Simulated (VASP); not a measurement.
# CaMn in VASP: single point with PBEsol

Aim: the single point of CaMn with PBEsol.

Everything below comes from runs of VASP 6.6.1. Logs are shortened: lines on timing, memory, paths and dates and some standing lists are left out, and cuts for length are marked.

## 1. The cell of the first run

The cell holds a sublattice, 2 atoms: a = 6.423 Å, b = 6.423 Å, c = 10.341 Å, α = 90.00°, β = 90.00°, γ = 120.00°.

## 2. Single point, PBEsol, collinear spin, ferromagnetic start

File INCAR:

```
PREC = Accurate
ENCUT = 400
EDIFF = 1E-6
ISMEAR = 0
SIGMA = 0.1
LREAL = F
LASPH = T
NELM = 200
ALGO = Normal
ISIF = 2
LWAVE = F
LCHARG = F
ISPIN = 2
MAGMOM = 0.01 3.97
LORBIT = 11
LMAXMIX = 4
GGA = PS
NBANDS = 22
GGA_COMPAT = F
```

File KPOINTS:

```
Automatic mesh
0
Gamma
  6 6 4
```

File POSCAR:

```
CaMn
1.0
    6.4230678126      0.0000000000      0.0000000000
   -3.2115339063      5.5625398959      0.0000000000
    0.0000000000      0.0000000000     10.3412234400
Ca Mn
1 1
Direct
    0.0000000000      0.0000000000      0.0000000000
    0.0000000000      0.0000000000      0.5000000000
```

Potentials or basis: VASP PAW PBE potentials, release 64 (Ca_sv, Mn_pv).

Started as:

```bash
$ cat potpaw_PBE.64/Ca_sv/POTCAR potpaw_PBE.64/Mn_pv/POTCAR > POTCAR
$ mpirun -np 1 vasp_std > vasp.out
```

OUTCAR:

```text
PREC = Accurate
   ENCUT = 400
   EDIFF = 1E-6
   ISMEAR = 0
   LREAL = F
   LASPH = T
   NELM = 200
   ISIF = 2
   ISPIN = 2
   LORBIT = 11
   GGA = PS

 ion  position               nearest neighbor table
   1  0.000  0.000  0.000-
   2  0.000  0.000  0.500-

  LATTYP: Found a hexagonal cell.
 ALAT       =     6.4230678126
 C/A-ratio  =     1.6100131186

  Lattice vectors:

 A1 = (   6.4230678126,   0.0000000000,   0.0000000000)
 A2 = (  -3.2115339063,   5.5625398959,   0.0000000000)
 A3 = (   0.0000000000,   0.0000000000,  10.3412234400)

Analysis of symmetry for initial positions (statically):
=====================================================================
 Subroutine PRICEL returns:
 Original cell was already a primitive cell.

 Routine SETGRP: Setting up the symmetry group for a
 hexagonal supercell.

 Subroutine GETGRP returns: Found 24 space group operations
 (whereof 24 operations were pure point group operations)
 out of a pool of 24 trial point group operations.

The static configuration has the point symmetry D_6h.

Analysis of symmetry for dynamics (positions and initial velocities):
=====================================================================
 Subroutine PRICEL returns:
 Original cell was already a primitive cell.

 Routine SETGRP: Setting up the symmetry group for a
 hexagonal supercell.

 Subroutine GETGRP returns: Found 24 space group operations
 (whereof 24 operations were pure point group operations)
 out of a pool of 24 trial point group operations.

The dynamic configuration has the point symmetry D_6h.

Analysis of structural, dynamic, and magnetic symmetry:
=====================================================================
 Subroutine PRICEL returns:
 Original cell was already a primitive cell.

 Routine SETGRP: Setting up the symmetry group for a
 hexagonal supercell.

 Subroutine GETGRP returns: Found 24 space group operations
 (whereof 24 operations were pure point group operations)
 out of a pool of 24 trial point group operations.

The overall configuration has the point symmetry D_6h.

 Subroutine INISYM returns: Found 24 space group operations
 (whereof 24 operations are pure point group operations),
 and found     1 'primitive' translations

----------------------------------------------------------------------------------------

                                     Primitive cell

[... 106 lines left out ...]
     AMIX_MAG =   1.60;   BMIX_MAG =  1.00
  volume/ion in A,a.u.               =     184.74      1246.68
  Fermi-wavevector in a.u.,A,eV,Ry     =   0.648816  1.226085  5.727539  0.420962
  Thomas-Fermi vector in A             =   1.717571
   LORBIT       =     11    0 simple, 1 ext, 2 COOP (PROOUT), +10 PAW based schemes
   GGA     = PS    functional components
   LHFCALC =     F    Hartree Fock is set to
   AEXX    =    0.0000 exact exchange contribution
   IVDW    =     0    specifies the selected vdW correction
   LEPSILON=     F    determine dielectric tensor
   LRPA    =     F    only Hartree local field effects (RPA)
 spin polarized calculation
 Gauss-broadening in eV      SIGMA  =   0.10
  energy-cutoff  :      400.00
  volume of cell :      369.48
 maximum number of plane-waves:      6766
 NGX is ok and might be reduce to    42
   NGX = 21   NGY = 21   NGZ = 33

 number of electron      23.0000006 magnetization       4.9927796

 Free energy of the ion-electron system (eV)
  ---------------------------------------------------
  ext. energy  EPLUGINS =         0.00000000
  ---------------------------------------------------
  free energy    TOTEN  =        -5.50768553 eV

  energy without entropy =       -5.49341673  energy(sigma->0) =       -5.50055113

 E-fermi :  -2.1128     XC(G=0):  -3.6882

 val. band max:       -2.1364933063   @ k =   0.5000  -0.0000   0.0000
 cond. band min:      -2.0644677207   @ k =   0.3333   0.3333   0.0000
 fundamental gap:      0.0720255856
 Fermi energy:        -2.1127889137

 spin component 1

 k-point     1 :       0.0000    0.0000    0.0000
  band No.  band energies     occupation
      1     -53.9629      1.00000
      2     -53.9629      1.00000
      3     -53.8703      1.00000
      4     -45.9596      1.00000
      5     -26.9498      1.00000
      6     -26.9498      1.00000
[... 514 lines left out ...]
     21      -0.3642      0.00000
     22      -0.1774      0.00000
 Fermi energy:        -2.1127889137

 spin component 2

 k-point     1 :       0.0000    0.0000    0.0000
  band No.  band energies     occupation
      1     -49.0865      1.00000
      2     -49.0865      1.00000
      3     -49.0539      1.00000
      4     -45.9558      1.00000
      5     -26.9438      1.00000
      6     -26.9438      1.00000
[... 514 lines left out ...]
     21      -0.3127      0.00000
     22       0.1753      0.00000

------------------------ aborting loop because EDIFF is reached ----------------------------------------

  FORCE on cell =-STRESS in cart. coord.  units (eV):
  Direction    XX          YY          ZZ          XY          YZ          ZX
  --------------------------------------------------------------------------------------
  -------------------------------------------------------------------------------------
  Total       -0.6909663     -0.6909663     -1.4904545      0.0000000     -0.0000000      0.0000000
  in kB       -2.9962628     -2.9962628     -6.4631129      0.0000000     -0.0000000      0.0000000
  external PRESSURE =      -4.1518795 kB  Pullay stress =       0.0000000 kB

 VOLUME and BASIS-vectors are now :
 -----------------------------------------------------------------------------
  energy-cutoff  :      400.00
  volume of cell :      369.48
      direct lattice vectors                 reciprocal lattice vectors
     6.423067813  0.000000000  0.000000000     0.155688844  0.089886996  0.000000000
    -3.211533906  5.562539896  0.000000000     0.000000000  0.179773992  0.000000000
     0.000000000  0.000000000 10.341223440     0.000000000  0.000000000  0.096700357

 POSITION                                       TOTAL-FORCE (eV/Angst)
 -----------------------------------------------------------------------------------
      0.00000      0.00000      0.00000         0.000000      0.000000      0.000000
      0.00000      0.00000      5.17061        -0.000000      0.000000      0.000000
 -----------------------------------------------------------------------------------
    total drift:                                0.000000     -0.000000      0.000000

  FREE ENERGIE OF THE ION-ELECTRON SYSTEM (eV)
  ---------------------------------------------------
  free  energy   TOTEN  =        -5.5076855325 eV

  energy  without entropy=       -5.4934167303  energy(sigma->0) =       -5.50055113

 total charge

# of ion       s       p       d       tot
------------------------------------------
    1        2.163   5.793   0.010   7.966
    2        0.499   5.976   4.716  11.191
--------------------------------------------------
tot          2.662  11.769   4.725  19.157

 magnetization (x)

# of ion       s       p       d       tot
------------------------------------------
    1        0.009  -0.001  -0.002   0.006
    2        0.075  -0.000   4.538   4.613
--------------------------------------------------
tot          0.083  -0.001   4.537   4.619
```

OSZICAR:

```text
N       E                     dE             d eps       ncg     rms          rms(c)
DAV:   1     0.837183129282E+02    0.83718E+02   -0.96476E+03  2392   0.618E+02
DAV:   2    -0.117496132963E+01   -0.84893E+02   -0.81018E+02  2216   0.178E+02
DAV:   3    -0.550045918660E+01   -0.43255E+01   -0.42452E+01  3276   0.334E+01
[... 16 lines left out ...]
DAV:  20    -0.550767967667E+01   -0.27660E-04   -0.72381E-05  2174   0.209E-02    0.224E-02
DAV:  21    -0.550768895208E+01   -0.92754E-05   -0.16470E-05  2020   0.132E-02    0.268E-02
DAV:  22    -0.550768645483E+01    0.24973E-05   -0.69330E-06  2338   0.918E-03    0.144E-02
DAV:  23    -0.550768513282E+01    0.13220E-05   -0.64414E-06  2220   0.589E-03    0.334E-03
DAV:  24    -0.550768553253E+01   -0.39971E-06   -0.55999E-07  1222   0.262E-03
   1 F= -.55076855E+01 E0= -.55005511E+01  d E =-.142688E-01  mag=     4.9930
```

stdout:

```text
POSCAR found type information on POSCAR CaMn
 POSCAR found :  2 types and       2 ions
 scaLAPACK will be used
 -----------------------------------------------------------------------------
|                                                                             |
|                                                                             |
|     You enforced a specific xc type in the INCAR file but a different       |
|     I HOPE YOU KNOW WHAT YOU ARE DOING!                                     |
|                                                                             |
 -----------------------------------------------------------------------------

 LDA part: xc-table for (Slater+PW92), standard interpolation
 POSCAR, INCAR and KPOINTS ok, starting setup
 FFT: planning ... GRIDC
 FFT: planning ... GRID_SOFT
 FFT: planning ... GRID
 WAVECAR not read
 entering main loop
```

Wall time 11 min (1 thread of Intel Xeon 8259CL, shared host); peak memory 0.55 GiB.

Results:

- Free energy: -5.5077 eV
- Pressure: -0.4 GPa
- Net moment: 4.99 μB per cell
- Site moments: Ca +0.01; Mn +4.61 μB
- Valence electrons inside the program's atomic spheres: Ca 7.97; Mn 11.19

Levels at points of the mesh, in eV from the Fermi level:
Spin up:
```
           k point  band 11  band 12  band 13  band 14  band 15  band 16  band 17  band 18
(0.00, 0.00, 0.00)    -4.10    -4.03    -2.03    -0.84     0.87     1.17     1.17     1.24
(0.50, 0.00, 0.00)    -4.10    -4.03    -1.80    -0.20     0.88     1.11     1.14     1.28
(0.00, 0.00, 0.50)    -4.10    -4.03    -1.97    -1.05     0.99     1.17     1.17     1.30
(0.50, 0.00, 0.50)    -4.10    -4.03    -1.76    -0.40     1.01     1.03     1.04     1.26
```
Spin down:
| k point | band 6 | band 7 | band 8 | band 9 | band 10 | band 11 | band 12 | band 13 |
| --- | --- | --- | --- | --- | --- | --- | --- | --- |
| (0.00, 0.00, 0.00) | -24.83 | -24.82 | -1.33 | -0.52 | 0.12 | 0.16 | 0.16 | 0.23 |
| (0.50, 0.00, 0.00) | -24.83 | -24.82 | -0.91 | -0.02 | 0.16 | 0.18 | 0.20 | 0.21 |
| (0.00, 0.00, 0.50) | -24.83 | -24.82 | -1.03 | -1.00 | 0.10 | 0.16 | 0.16 | 0.23 |
| (0.50, 0.00, 0.50) | -24.83 | -24.82 | -0.71 | -0.37 | 0.12 | 0.16 | 0.18 | 0.20 |

Caveat: the PAW data sets were made with another functional, which shifts forces and pressure a little.
